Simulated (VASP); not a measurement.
# ScCu2 (I4/mmm) in VASP: single point with r2SCAN

Aim: the single point of ScCu2 with r2SCAN.

All numbers are computed with VASP 6.6.1; they aren't measurements. Logs are shortened: lines on timing, memory, paths and dates and some standing lists are left out, and cuts for length are marked.

## 1. The cell of the first run

It takes space group I4/mmm (No. 139, tetragonal). Conventional cell: a = 3.276 Å, b = 3.276 Å, c = 8.326 Å, α = 90.00°, β = 90.00°, γ = 90.00°. Within 3.6 Å of Sc (site symmetry 4/mmm) lie 10 Cu at 2.72 to 2.73 Å and 4 Sc at 3.28 Å. Cu (site symmetry 4mm) has 9 Cu at 2.64 to 3.28 Å and 5 Sc at 2.72 to 2.73 Å within 3.5 Å.

## 2. Single point, r2SCAN

Contents of POSCAR:

```
ScCu2
1.0
    4.7639801165     -0.0000002093     -0.0000002395
    2.5113910594      4.0482615401     -0.0000002395
   -3.6376854715     -2.0241306006      2.3163864687
Sc Cu
1 2
Direct
    0.0000000000      0.0000000000      0.0000000000
    0.6738450000      0.6738450000      0.0000000000
    0.3261550000      0.3261550000      0.0000000000
```

Contents of INCAR.step1:

```
SYSTEM = ScCu2
PREC     = Accurate       ! precision mode
ENCUT    = 660            ! plane-wave cutoff, eV
ISMEAR   = 1              ! smearing method
SIGMA    = 0.05           ! smearing width, eV
LREAL    = .False.        ! projectors in reciprocal space
LASPH    = .True.         ! aspherical terms in the spheres
NELM     = 120            ! most SCF steps
NBANDS   = 24             ! bands
GGA      = PE             ! functional
ALGO     = Normal         ! electronic algorithm
EDIFF    = 1E-5           ! SCF threshold, eV
LWAVE    = .True.         ! write WAVECAR
LCHARG   = .False.        ! write CHGCAR
GGA_COMPAT= .False.
```

Contents of INCAR.step2:

```
SYSTEM = ScCu2
PREC     = Accurate       ! precision mode
ENCUT    = 660            ! plane-wave cutoff, eV
EDIFF    = 1E-6           ! SCF threshold, eV
ISMEAR   = 1              ! smearing method
SIGMA    = 0.05           ! smearing width, eV
LREAL    = .False.        ! projectors in reciprocal space
LASPH    = .True.         ! aspherical terms in the spheres
NELM     = 120            ! most SCF steps
ALGO     = Normal         ! electronic algorithm
ISIF     = 2              ! what is computed and relaxed
LWAVE    = .False.        ! write WAVECAR
LCHARG   = .False.        ! write CHGCAR
METAGGA  = R2SCAN         ! meta-GGA
LMIXTAU  = .True.       
NBANDS   = 24             ! bands
ISTART   = 1            
GGA_COMPAT= .False.
```

Contents of KPOINTS:

```
Automatic mesh
0
Gamma
  4 4 4
  0 0 0
```

Potentials or basis: VASP PAW PBE potentials, release 64 (Sc_sv, Cu).

Launch:

```bash
cat potpaw_PBE.64/Sc_sv/POTCAR potpaw_PBE.64/Cu/POTCAR > POTCAR
cp INCAR.step1 INCAR
mpirun -np 1 vasp_std > vasp.out
cp INCAR.step2 INCAR
mpirun -np 1 vasp_std > vasp.out
```

OUTCAR:

```text
SYSTEM = ScCu2
   PREC = Accurate
   ENCUT = 660
   EDIFF = 1E-6
   ISMEAR = 1
   LREAL = .False.
   LASPH = .True.
   NELM = 120
   ISIF = 2
   METAGGA = R2SCAN
   ISTART = 1

 ion  position               nearest neighbor table
   1  0.000  0.000  0.000-   2 2.72   3 2.72   2 2.73   3 2.73   2 2.73   3 2.73   3 2.73   2 2.73
                             3 2.73   2 2.73
   2  0.674  0.674  0.000-   3 2.64   3 2.64   3 2.64   3 2.64   1 2.72   1 2.73   1 2.73   1 2.73
                             1 2.73
   3  0.326  0.326  0.000-   2 2.64   2 2.64   2 2.64   2 2.64   1 2.72   1 2.73   1 2.73   1 2.73
                             1 2.73

  LATTYP: Found a body centered tetragonal cell.
 ALAT       =     3.2758648211
 C/A-ratio  =     2.5415670293

  Lattice vectors:

 A1 = (   4.7639801165,  -0.0000002093,  -0.0000002395)
 A2 = (   2.5113910594,   4.0482615401,  -0.0000002395)
 A3 = (  -3.6376854715,  -2.0241306006,   2.3163864687)

Analysis of symmetry for initial positions (statically):
=====================================================================
 Subroutine PRICEL returns:
 Original cell was already a primitive cell.

 Routine SETGRP: Setting up the symmetry group for a
 body centered tetragonal supercell.

 Subroutine GETGRP returns: Found 16 space group operations
 (whereof 16 operations were pure point group operations)
 out of a pool of 16 trial point group operations.

The static configuration has the point symmetry D_4h.

Analysis of symmetry for dynamics (positions and initial velocities):
=====================================================================
 Subroutine PRICEL returns:
 Original cell was already a primitive cell.

 Routine SETGRP: Setting up the symmetry group for a
 body centered tetragonal supercell.

 Subroutine GETGRP returns: Found 16 space group operations
 (whereof 16 operations were pure point group operations)
 out of a pool of 16 trial point group operations.

The dynamic configuration has the point symmetry D_4h.

 Subroutine INISYM returns: Found 16 space group operations
 (whereof 16 operations are pure point group operations),
 and found     1 'primitive' translations

----------------------------------------------------------------------------------------

                                     Primitive cell

  volume of cell :      44.6734

  direct lattice vectors                    reciprocal lattice vectors
     4.763980116 -0.000000209 -0.000000239     0.209908522 -0.130219436  0.215853461
     2.511391059  4.048261540 -0.000000239     0.000000022  0.247019613  0.215853461
    -3.637685472 -2.024130601  2.316386469     0.000000022  0.000000012  0.431706935

  length of vectors
     4.763980117  4.763980116  4.763980116     0.328041774  0.328041774  0.431706935

  position of ions in fractional coordinates (direct lattice)
     0.000000000  0.000000000  0.000000000
     0.673845000  0.673845000  0.000000000
     0.326155000  0.326155000  0.000000000

  ion indices of the primitive-cell ions
   primitive index   ion index
                 1           1
                 2           2
                 3           3

----------------------------------------------------------------------------------------

 KPOINTS: Automatic mesh

Automatic generation of k-mesh.
 Grid dimensions read from file:
 generate k-points for:    4    4    4

 Generating k-lattice:

  Cartesian coordinates                     Fractional coordinates (reciprocal lattice)
     0.052477130 -0.032554859  0.053963365     0.250000000  0.000000000  0.000000000
     0.000000005  0.061754903  0.053963365     0.000000000  0.250000000  0.000000000
     0.000000005  0.000000003  0.107926734     0.000000000  0.000000000  0.250000000

  Length of vectors
     0.082010444  0.082010444  0.107926734

  Shift w.r.t. Gamma in fractional coordinates (k-lattice)
     0.000000000  0.000000000  0.000000000

 Subroutine IBZKPT returns following result:
 ===========================================

 Found     13 irreducible k-points:

 Following reciprocal coordinates:
            Coordinates               Weight
  0.000000  0.000000  0.000000      1.000000
  0.250000  0.000000  0.000000      8.000000
  0.500000  0.000000  0.000000      4.000000
  0.250000  0.250000  0.000000      8.000000
  0.500000  0.250000  0.000000     16.000000
 -0.250000  0.250000 -0.000000      4.000000
  0.500000  0.500000  0.000000      2.000000
  0.250000  0.250000  0.250000      2.000000
 -0.250000  0.250000  0.250000      4.000000
  0.500000  0.500000  0.250000      4.000000
 -0.250000  0.500000  0.250000      8.000000
 -0.250000 -0.250000  0.250000      2.000000
  0.500000  0.500000  0.500000      1.000000
   k-points           NKPTS =     13   k-points in BZ     NKDIM =     13   number of bands    NBANDS=     24
   number of dos      NEDOS =    301   number of ions     NIONS =      3
   total plane-waves  NPLWV =  64000
   dimension x,y,z NGX =    40 NGY =   40 NGZ =   40
   dimension x,y,z NGXF=    80 NGYF=   80 NGZF=   80
   ions per type =               1   2
   NGX,Y,Z   is equivalent  to a cutoff of  13.96, 13.96, 13.96 a.u.
   NGXF,Y,Z  is equivalent  to a cutoff of  27.92, 27.92, 27.92 a.u.
 SYSTEM =  ScCu2
   PREC   = accura    normal or accurate (medium, high low for compatibility)
   ISTART =      1    job   : 0-new  1-cont  2-samecut
   ICHARG =      0    charge: 1-file 2-atom 10-const
   ISPIN  =      1    spin polarized calculation?
   LNONCOLLINEAR =      F non collinear calculations
   LSORBIT =      F    spin-orbit coupling
   LASPH  =      T    aspherical Exc in radial PAW
   ENCUT  =  660.0 eV  48.51 Ry    6.96 a.u.   9.98  9.98  9.98*2*pi/ulx,y,z
   NELM   =    120;   NELMIN=  2; NELMDL=  0     # of ELM steps
   EDIFF  = 0.1E-05   stopping-criterion for ELM
   LREAL  =      F    real-space projection
   EDIFFG = 0.1E-04   stopping-criterion for IOM
   NSW    =      0    number of steps for IOM
   IBRION =     -1    ionic relax: 0-MD 1-quasi-New 2-CG
   NFREE  =      0    steps in history (QN), initial steepest desc. (CG)
   ISIF   =      2    stress and relaxation
   ISYM   =      2    0-nonsym 1-usesym 2-fastsym
   POTIM  = 0.5000    time-step for ionic-motion
   TEBEG  =    0.0;   TEEND  =   0.0 temperature during run
   PSTRESS=    0.0 pullay stress
   NELECT =      33.0000    total number of electrons
   NUPDOWN=      -1.0000    fix difference up-down
   EMIN   =  10.00;   EMAX   =-10.00  energy-range for DOS
   EFERMI =   0.00;   METHOD = LEGACY
   ISMEAR =     1;   SIGMA  =   0.05  broadening in eV -4-tet -1-fermi 0-gaus
   EFERMI_NEDOS =   21; number of points for ismear=-14 and -15
   IALGO  =     38    algorithm
   IMIX   =      4    mixing-type and parameters
     AMIX     =   0.40;   BMIX     =  1.00
     AMIX_MAG =   1.60;   BMIX_MAG =  1.00
  volume/ion in A,a.u.               =      14.89       100.49
  Fermi-wavevector in a.u.,A,eV,Ry     =   1.479891  2.796588 29.797801  2.190077
  Thomas-Fermi vector in A             =   2.593993
   LORBIT       =      0    0 simple, 1 ext, 2 COOP (PROOUT), +10 PAW based schemes
   METAGGA = R2SCAN    functional components
   LHFCALC =     F    Hartree Fock is set to
   AEXX    =    0.0000 exact exchange contribution
   IVDW    =     0    specifies the selected vdW correction
   LEPSILON=     F    determine dielectric tensor
   LRPA    =     F    only Hartree local field effects (RPA)
 non-spin polarized calculation
 Methfessel and Paxton  Order N= 1 SIGMA  =   0.05
  energy-cutoff  :      660.00
  volume of cell :       44.67
 maximum number of plane-waves:      1736
   NGX = 19   NGY = 19   NGZ = 19

 number of electron      32.9999998 magnetization

 Free energy of the ion-electron system (eV)
  ---------------------------------------------------
  ext. energy  EPLUGINS =         0.00000000
  ---------------------------------------------------
  free energy    TOTEN  =       -33.71585822 eV

  energy without entropy =      -33.71449046  energy(sigma->0) =      -33.71540230

 E-fermi :   6.6238     XC(G=0): -12.6526

 val. band max:        6.6016275470   @ k =  -0.2500   0.5000   0.2500
 cond. band min:       6.6330235195   @ k =  -0.2500   0.2500  -0.0000
 fundamental gap:      0.0313959725
 Fermi energy:         6.6237670118

 k-point     1 :       0.0000    0.0000    0.0000
  band No.  band energies     occupation
      1     -45.2050      2.00000
      2     -22.9467      2.00000
      3     -22.7690      2.00000
      4     -22.7690      2.00000
      5      -2.0109      2.00000
      6       2.0819      2.00000
[... 16 lines left out ...]
     23      16.3246      0.00000
     24      16.3246      0.00000

 k-point     2 :       0.2500    0.0000    0.0000
  band No.  band energies     occupation
      1     -45.1944      2.00000
      2     -22.9363      2.00000
      3     -22.8846      2.00000
      4     -22.7584      2.00000
      5      -0.8788      2.00000
      6       1.9522      2.00000
[... 16 lines left out ...]
     23      13.9422      0.00000
     24      15.2794      0.00000

 k-point     3 :       0.5000    0.0000    0.0000
  band No.  band energies     occupation
      1     -45.1839      2.00000
      2     -22.9983      2.00000
      3     -22.9252      2.00000
      4     -22.7478      2.00000
      5       1.3562      2.00000
      6       1.3759      2.00000
[... 16 lines left out ...]
     23      14.0687      0.00000
     24      17.7123      0.00000
[... 217 lines left out ...]
 k-point    12 :      -0.2500   -0.2500    0.2500
  band No.  band energies     occupation
      1     -45.2046      2.00000
      2     -22.9546      2.00000
      3     -22.7690      2.00000
      4     -22.7690      2.00000
      5      -1.3936      2.00000
      6       1.8841      2.00000
[... 16 lines left out ...]
     23      13.7158      0.00000
     24      14.8257      0.00000

 k-point    13 :       0.5000    0.5000    0.5000
  band No.  band energies     occupation
      1     -45.2043      2.00000
      2     -22.9625      2.00000
      3     -22.7690      2.00000
      4     -22.7690      2.00000
      5      -0.1940      2.00000
      6       1.0270      2.00000
[... 16 lines left out ...]
     23      12.1775      0.00000
     24      17.3324      0.00000

------------------------ aborting loop because EDIFF is reached ----------------------------------------

  FORCE on cell =-STRESS in cart. coord.  units (eV):
  Direction    XX          YY          ZZ          XY          YZ          ZX
  --------------------------------------------------------------------------------------
  -------------------------------------------------------------------------------------
  Total        0.1424572      0.0655548      0.0310660      0.0619818     -0.0000000     -0.0000000
  in kB        5.1091139      2.3510698      1.1141580      2.2229279     -0.0000001     -0.0000003
  external PRESSURE =       2.8581139 kB  Pullay stress =       0.0000000 kB

 VOLUME and BASIS-vectors are now :
 -----------------------------------------------------------------------------
  energy-cutoff  :      660.00
  volume of cell :       44.67
      direct lattice vectors                 reciprocal lattice vectors
     4.763980116 -0.000000209 -0.000000239     0.209908522 -0.130219436  0.215853461
     2.511391059  4.048261540 -0.000000239     0.000000022  0.247019613  0.215853461
    -3.637685472 -2.024130601  2.316386469     0.000000022  0.000000012  0.431706935

 POSITION                                       TOTAL-FORCE (eV/Angst)
 -----------------------------------------------------------------------------------
      0.00000      0.00000      0.00000        -0.000000     -0.000000      0.000000
      4.90247      2.72790     -0.00000         0.028478      0.015846     -0.000000
      2.37290      1.32036     -0.00000        -0.028478     -0.015846      0.000000
 -----------------------------------------------------------------------------------
    total drift:                               -0.000000     -0.000000      0.000000

  FREE ENERGIE OF THE ION-ELECTRON SYSTEM (eV)
  ---------------------------------------------------
  free  energy   TOTEN  =       -33.7158582179 eV

  energy  without entropy=      -33.7144904605  energy(sigma->0) =      -33.71540230
```

It took 2.8 min on 1 thread of Intel Xeon 8481C, shared host; peak memory 0.26 GiB.

What came out:

```
Free energy            : -33.7159 eV
Pressure               : 0.3 GPa
Largest force          : 0.033 eV/Å
Band gap on the k mesh : zero (an odd number of electrons rules out a gap without spin polarisation)
```

Forces on the atoms (eV/Å):
```
Sc   0.000  0.000  0.000
Cu   0.028  0.016  0.000
Cu  -0.028 -0.016  0.000
```

Caveat: the k points lie up to 0.52 Å⁻¹ apart, too coarse for converged energies and pressures of a metal; the PAW data sets were made with another functional, which shifts forces and pressure a little.

The gap in the log of VASP goes by the Fermi energy; the results here count the filled bands.